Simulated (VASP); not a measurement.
# ZnNi (Pm-3m) in VASP: further runs

Aim: see how the results for ZnNi move with the level of theory and the settings. Levels: PBEsol+D3(BJ), PBE. Tasks: single point.

All numbers are computed with VASP 6.6.1; they aren't measurements. Logs are shortened: lines on timing, memory, paths and dates and some standing lists are left out, and cuts for length are marked.

### 1 The undisturbed crystal

Symmetry: Pm-3m, No. 221, cubic system. Conventional cell: a = 2.908 Å, b = 2.908 Å, c = 2.908 Å, α = 90.00°, β = 90.00°, γ = 90.00°. Around Zn (site symmetry m-3m) lie 8 Ni at 2.52 Å. Ni (site symmetry m-3m) is surrounded by 8 Zn at 2.52 Å.

### 2 Single point, PBEsol+D3(BJ), collinear spin, typed start (cell strained at random at fixed volume)

Input file INCAR:

```
ALGO = Normal ; EDIFF = 1E-6
ENCUT = 520 ; GGA = PS
ISIF = 2 ; ISMEAR = -1
ISPIN = 2 ; IVDW = 12
LASPH = T ; LCHARG = F
LMAXMIX = 4 ; LORBIT = 11
LREAL = F ; LWAVE = F
MAGMOM = 0 1 ; NBANDS = 22
NELM = 150 ; NUPDOWN = 1.0
PREC = Accurate ; SIGMA = 0.15
```

Input file KPOINTS:

```
k-points
0
Gamma
  7 7 7
```

Input file POSCAR:

```
ZnNi
1.0
    2.8766640000     -0.0031550000      0.0179270000
   -0.0031550000      2.9030180000     -0.0032180000
    0.0179270000     -0.0032180000      2.9457530000
Zn Ni
1 1
Direct
    0.5000000000      0.5000000000      0.5000000000
    0.0000000000      0.0000000000      0.0000000000
```

Potentials or basis: VASP PAW PBE potentials, release 64 (Zn, Ni).

The run is started by

```bash
$ cat potpaw_PBE.64/Zn/POTCAR potpaw_PBE.64/Ni/POTCAR > POTCAR
$ mpirun -np 1 vasp_std > vasp.out
```

OUTCAR:

```text
EDIFF = 1E-6
   ENCUT = 520
   GGA = PS
   ISIF = 2
   ISMEAR = -1
   ISPIN = 2
   IVDW = 12
   LASPH = T
   LORBIT = 11
   LREAL = F
   NELM = 150
   NUPDOWN = 1.0
   PREC = Accurate
 IVDW          = 12

 ion  position               nearest neighbor table
   1  0.500  0.500  0.500-   2 2.51   2 2.51   2 2.51   2 2.51   2 2.53   2 2.53   2 2.53   2 2.53

   2  0.000  0.000  0.000-   1 2.51   1 2.51   1 2.51   1 2.51   1 2.53   1 2.53   1 2.53   1 2.53

  LATTYP: Found a triclinic cell.
 ALAT       =     4.1404205218
 B/A-ratio  =     0.7011417035
 C/A-ratio  =     0.9883077212
 COS(alpha) =     0.0000492726
 COS(beta)  =     0.5060597973
 COS(gamma) =     0.7027122800

  Lattice vectors:

 A1 = (  -0.0210820000,   2.9062360000,  -2.9489710000)
 A2 = (  -0.0031550000,   2.9030180000,  -0.0032180000)
 A3 = (   2.8587370000,   0.0000630000,  -2.9278260000)

Analysis of symmetry for initial positions (statically):
=====================================================================
 Subroutine PRICEL returns:
 Original cell was already a primitive cell.

 Routine SETGRP: Setting up the symmetry group for a
 triclinic supercell.

 Subroutine GETGRP returns: Found  2 space group operations
 (whereof  2 operations were pure point group operations)
 out of a pool of  2 trial point group operations.

The static configuration has the point symmetry S_2 .

Analysis of symmetry for dynamics (positions and initial velocities):
=====================================================================
 Subroutine PRICEL returns:
 Original cell was already a primitive cell.

 Routine SETGRP: Setting up the symmetry group for a
 triclinic supercell.

 Subroutine GETGRP returns: Found  2 space group operations
 (whereof  2 operations were pure point group operations)
 out of a pool of  2 trial point group operations.

The dynamic configuration has the point symmetry S_2 .

Analysis of structural, dynamic, and magnetic symmetry:
=====================================================================
 Subroutine PRICEL returns:
 Original cell was already a primitive cell.

 Routine SETGRP: Setting up the symmetry group for a
 triclinic supercell.

 Subroutine GETGRP returns: Found  2 space group operations
 (whereof  2 operations were pure point group operations)
 out of a pool of  2 trial point group operations.

The overall configuration has the point symmetry S_2 .

 Subroutine INISYM returns: Found  2 space group operations
 (whereof  2 operations are pure point group operations),
 and found     1 'primitive' translations

----------------------------------------------------------------------------------------

                                     Primitive cell

  volume of cell :      24.5990

  direct lattice vectors                    reciprocal lattice vectors
     2.876664000 -0.003155000  0.017927000     0.347638481  0.000375469 -0.002115217
    -0.003155000  2.903018000 -0.003218000     0.000375469  0.344469923  0.000374021
     0.017927000 -0.003218000  2.945753000    -0.002115217  0.000374021  0.339485056

  length of vectors
     2.876721589  2.903021498  2.945809306     0.347645119  0.344470331  0.339491852

  position of ions in fractional coordinates (direct lattice)
     0.500000000  0.500000000  0.500000000
     0.000000000  0.000000000  0.000000000

  ion indices of the primitive-cell ions
   primitive index   ion index
                 1           1
                 2           2

----------------------------------------------------------------------------------------

 KPOINTS: k-points

Automatic generation of k-mesh.
 Grid dimensions read from file:
 generate k-points for:    7    7    7

 Generating k-lattice:

  Cartesian coordinates                     Fractional coordinates (reciprocal lattice)
     0.049662640  0.000053638 -0.000302174     0.142857143  0.000000000  0.000000000
     0.000053638  0.049209989  0.000053432    -0.000000000  0.142857143 -0.000000000
    -0.000302174  0.000053432  0.048497865     0.000000000 -0.000000000  0.142857143

  Length of vectors
     0.049663588  0.049210047  0.048498836

  Shift w.r.t. Gamma in fractional coordinates (k-lattice)
     0.000000000  0.000000000  0.000000000

 Subroutine IBZKPT returns following result:
 ===========================================

 Found    172 irreducible k-points:

 Following reciprocal coordinates:
            Coordinates               Weight
  0.000000  0.000000  0.000000      1.000000
  0.142857 -0.000000  0.000000      2.000000
  0.285714 -0.000000  0.000000      2.000000
  0.428571 -0.000000  0.000000      2.000000
 -0.000000  0.142857  0.000000      2.000000
  0.142857  0.142857  0.000000      2.000000
[... 16 lines left out ...]
 -0.428571  0.428571 -0.000000      2.000000
 -0.285714  0.428571 -0.000000      2.000000
 [... further k-points ...]
   k-points           NKPTS =    172   k-points in BZ     NKDIM =    172   number of bands    NBANDS=     22
   number of dos      NEDOS =    301   number of ions     NIONS =      2
   total plane-waves  NPLWV =  13824
   dimension x,y,z NGX =    24 NGY =   24 NGZ =   24
   dimension x,y,z NGXF=    48 NGYF=   48 NGZF=   48
   ions per type =               1   1
   NGX,Y,Z   is equivalent  to a cutoff of  13.87, 13.74, 13.54 a.u.
   NGXF,Y,Z  is equivalent  to a cutoff of  27.74, 27.49, 27.09 a.u.
 SYSTEM =  unknown system
   PREC   = accura    normal or accurate (medium, high low for compatibility)
   ISTART =      0    job   : 0-new  1-cont  2-samecut
   ICHARG =      2    charge: 1-file 2-atom 10-const
   ISPIN  =      2    spin polarized calculation?
   LNONCOLLINEAR =      F non collinear calculations
   LSORBIT =      F    spin-orbit coupling
   LASPH  =      T    aspherical Exc in radial PAW
   ENCUT  =  520.0 eV  38.22 Ry    6.18 a.u.   5.35  5.40  5.48*2*pi/ulx,y,z
   NELM   =    150;   NELMIN=  2; NELMDL= -5     # of ELM steps
   EDIFF  = 0.1E-05   stopping-criterion for ELM
   LREAL  =      F    real-space projection
   EDIFFG = 0.1E-04   stopping-criterion for IOM
   NSW    =      0    number of steps for IOM
   IBRION =     -1    ionic relax: 0-MD 1-quasi-New 2-CG
   NFREE  =      0    steps in history (QN), initial steepest desc. (CG)
   ISIF   =      2    stress and relaxation
   ISYM   =      2    0-nonsym 1-usesym 2-fastsym
   POTIM  = 0.5000    time-step for ionic-motion
   TEBEG  =    0.0;   TEEND  =   0.0 temperature during run
   PSTRESS=    0.0 pullay stress
   NELECT =      22.0000    total number of electrons
   NUPDOWN=       1.0000    fix difference up-down
   EMIN   =  10.00;   EMAX   =-10.00  energy-range for DOS
   EFERMI =   0.00;   METHOD = LEGACY
   ISMEAR =    -1;   SIGMA  =   0.15  broadening in eV -4-tet -1-fermi 0-gaus
   EFERMI_NEDOS =   21; number of points for ismear=-14 and -15
   IALGO  =     38    algorithm
   IMIX   =      4    mixing-type and parameters
     AMIX     =   0.40;   BMIX     =  1.00
     AMIX_MAG =   1.60;   BMIX_MAG =  1.00
  volume/ion in A,a.u.               =      12.30        83.00
  Fermi-wavevector in a.u.,A,eV,Ry     =   1.577284  2.980634 33.848901  2.487824
  Thomas-Fermi vector in A             =   2.677989
   LORBIT       =     11    0 simple, 1 ext, 2 COOP (PROOUT), +10 PAW based schemes
   GGA     = PS    functional components
   LHFCALC =     F    Hartree Fock is set to
   AEXX    =    0.0000 exact exchange contribution
   IVDW    =    12    specifies the selected vdW correction
   LEPSILON=     F    determine dielectric tensor
   LRPA    =     F    only Hartree local field effects (RPA)
 spin polarized calculation
  energy-cutoff  :      520.00
  volume of cell :       24.60
 maximum number of plane-waves:       677
 NGX is ok and might be reduce to    24
   NGX = 11   NGY = 11   NGZ = 11

 number of electron      21.9999999 magnetization       1.0000001

 Free energy of the ion-electron system (eV)
  ---------------------------------------------------
  ext. energy  EPLUGINS =         0.00000000
  ---------------------------------------------------
  free energy    TOTEN  =        -7.89208059 eV

  energy without entropy =       -7.77950112  energy(sigma->0) =       -7.83579085

 E-fermi :   5.0926     XC(G=0): -12.7893

 val. band max:        6.8035640879   @ k =   0.2857   0.2857   0.4286
 cond. band min:       5.0947392081   @ k =  -0.4286  -0.4286   0.1429
 fundamental gap:     -1.7088248798
 Fermi energy:         6.8076083905

 spin component 1

 k-point     1 :       0.0000    0.0000    0.0000
  band No.  band energies     occupation
      1      -4.3175      1.00000
      2      -1.7171      1.00000
      3      -1.7059      1.00000
      4      -0.9639      1.00000
      5      -0.9467      1.00000
      6      -0.9227      1.00000
[... 14 lines left out ...]
     21      31.8239      0.00000
     22      32.2536      0.00000
[... 552 lines left out ...]
  band No.  band energies     occupation
      1      -1.7248      1.00000
      2      -1.5510      1.00000
      3      -1.2028      1.00000
      4      -1.1105      1.00000
      5      -0.9837      1.00000
      6       0.7172      1.00000
[... 14 lines left out ...]
     21      29.7636      0.00000
     22      30.2457      0.00000

 [... further k-points ...]

 spin component 2

 k-point     1 :       0.0000    0.0000    0.0000
  band No.  band energies     occupation
      1      -4.1040      1.00000
      2      -1.6495      1.00000
      3      -1.6370      1.00000
      4      -0.9111      1.00000
      5      -0.8949      1.00000
      6      -0.8724      1.00000
[... 14 lines left out ...]
     21      32.0892      0.00000
     22      32.5182      0.00000
[... 552 lines left out ...]
  band No.  band energies     occupation
      1      -1.6330      1.00000
      2      -1.4826      1.00000
      3      -1.1428      1.00000
      4      -1.0528      1.00000
      5      -0.9429      1.00000
      6       0.9229      1.00000
[... 14 lines left out ...]
     21      30.0516      0.00000
     22      30.5443      0.00000

 [... further k-points ...]

------------------------ aborting loop because EDIFF is reached ----------------------------------------

 Edisp (eV)   -0.81305

 E8    (eV) :    -0.5290

  FORCE on cell =-STRESS in cart. coord.  units (eV):
  Direction    XX          YY          ZZ          XY          YZ          ZX
  --------------------------------------------------------------------------------------
  -------------------------------------------------------------------------------------
  Total      -1.62296    -1.66322    -1.65935     0.03231     0.03386    -0.19485
  in kB    -105.70653  -108.32853  -108.07667     2.10459     2.20528   -12.69113
  external pressure =     -107.37 kB  Pullay stress =        0.00 kB

 VOLUME and BASIS-vectors are now :
 -----------------------------------------------------------------------------
  energy-cutoff  :      520.00
  volume of cell :       24.60
      direct lattice vectors                 reciprocal lattice vectors
     2.876664000 -0.003155000  0.017927000     0.347638481  0.000375469 -0.002115217
    -0.003155000  2.903018000 -0.003218000     0.000375469  0.344469923  0.000374021
     0.017927000 -0.003218000  2.945753000    -0.002115217  0.000374021  0.339485056

 POSITION                                       TOTAL-FORCE (eV/Angst)
 -----------------------------------------------------------------------------------
      1.44572      1.44832      1.48023        -0.000000      0.000000      0.000000
      0.00000      0.00000      0.00000         0.000000     -0.000000      0.000000
 -----------------------------------------------------------------------------------
    total drift:                                0.000000      0.000000     -0.000000

  FREE ENERGIE OF THE ION-ELECTRON SYSTEM (eV)
  ---------------------------------------------------
  free  energy   TOTEN  =        -8.7051298395 eV

  energy  without entropy=       -8.5925503666  energy(sigma->0) =       -8.64884010

 total charge

# of ion       s       p       d       tot
------------------------------------------
    1        0.602   0.555   9.742  10.899
    2        0.432   0.434   8.344   9.210
--------------------------------------------------
tot          1.034   0.989  18.086  20.109

 magnetization (x)

# of ion       s       p       d       tot
------------------------------------------
    1        0.008   0.049   0.020   0.077
    2        0.035   0.056   0.743   0.834
--------------------------------------------------
tot          0.044   0.105   0.763   0.911
```

Run time: 91 s. Hardware: 1 thread of Intel Xeon Platinum 8488C (Sapphire Rapids), shared host; peak memory 0.26 GiB.

What came out:

- Free energy: -8.7051 eV
- Pressure: -10.7 GPa
- Net moment: 1.00 μB per cell
- Site moments: Zn +0.08; Ni +0.83 μB
- Valence electrons inside the program's atomic spheres: Zn 10.90; Ni 9.21
- Dispersion energy per atom: -0.407 eV

Caveat: the PAW data sets were made with another functional, which shifts forces and pressure a little; the total moment is fixed, so each spin has its own Fermi level.

### 3 Single point, PBE, collinear spin, typed start (volume scaled by 1.06)

Input file INCAR:

```
PREC = Accurate ; ENCUT = 520
EDIFF = 1E-6 ; ISMEAR = -1
SIGMA = 0.05 ; LREAL = False
LASPH = True ; NELM = 150
ALGO = Normal ; ISIF = 2
LWAVE = False ; LCHARG = False
ISPIN = 2 ; MAGMOM = 0 1
LORBIT = 11 ; LMAXMIX = 4
GGA = PE ; NBANDS = 22
```

Input file KPOINTS:

```
Automatic mesh
0
Gamma
  9 9 9
```

Input file POSCAR:

```
ZnNi
1.0
    2.9653399715      0.0000000000      0.0000000000
    0.0000000000      2.9653399715      0.0000000000
    0.0000000000      0.0000000000      2.9653399715
Zn Ni
1 1
Direct
    0.5000000000      0.5000000000      0.5000000000
    0.0000000000      0.0000000000      0.0000000000
```

Potentials or basis: VASP PAW PBE potentials, release 64 (Zn, Ni).

The run is started by

```bash
$ cat potpaw_PBE.64/Zn/POTCAR potpaw_PBE.64/Ni/POTCAR > POTCAR
$ mpirun -np 1 vasp_std > vasp.out
```

It took 56 s on 1 thread of Intel Xeon Platinum 8375C at 2.90GHz (Ice Lake), shared host; peak memory 0.16 GiB.

Results (log left out):

```yaml
Free_energy: -7.0069 eV
Pressure: -8.8 GPa
Band_gap_on_the_k_mesh: none (metal or under the smearing width)
Net_moment: 0.08 μB per cell
Site_moments: Zn -0.00; Ni +0.08 μB
Valence_electrons_inside_the_program's_atomic_spheres: Zn 10.81; Ni 9.17
```

Levels at points of the mesh, in eV from the Fermi level:
Spin up:
| k point | band 8 | band 9 | band 10 | band 11 | band 12 | band 13 | band 14 | band 15 |
| --- | --- | --- | --- | --- | --- | --- | --- | --- |
| (0.00, 0.00, 0.00) | -2.01 | -0.87 | -0.87 | -0.87 | 6.89 | 6.89 | 6.89 | 12.06 |
Spin down:
```
           k point  band 7  band 8  band 9  band 10  band 11  band 12  band 13  band 14  band 15  band 16
(0.00, 0.00, 0.00)   -1.90   -1.90   -0.82    -0.82    -0.82     6.89     6.89     6.89    12.08    12.08
```
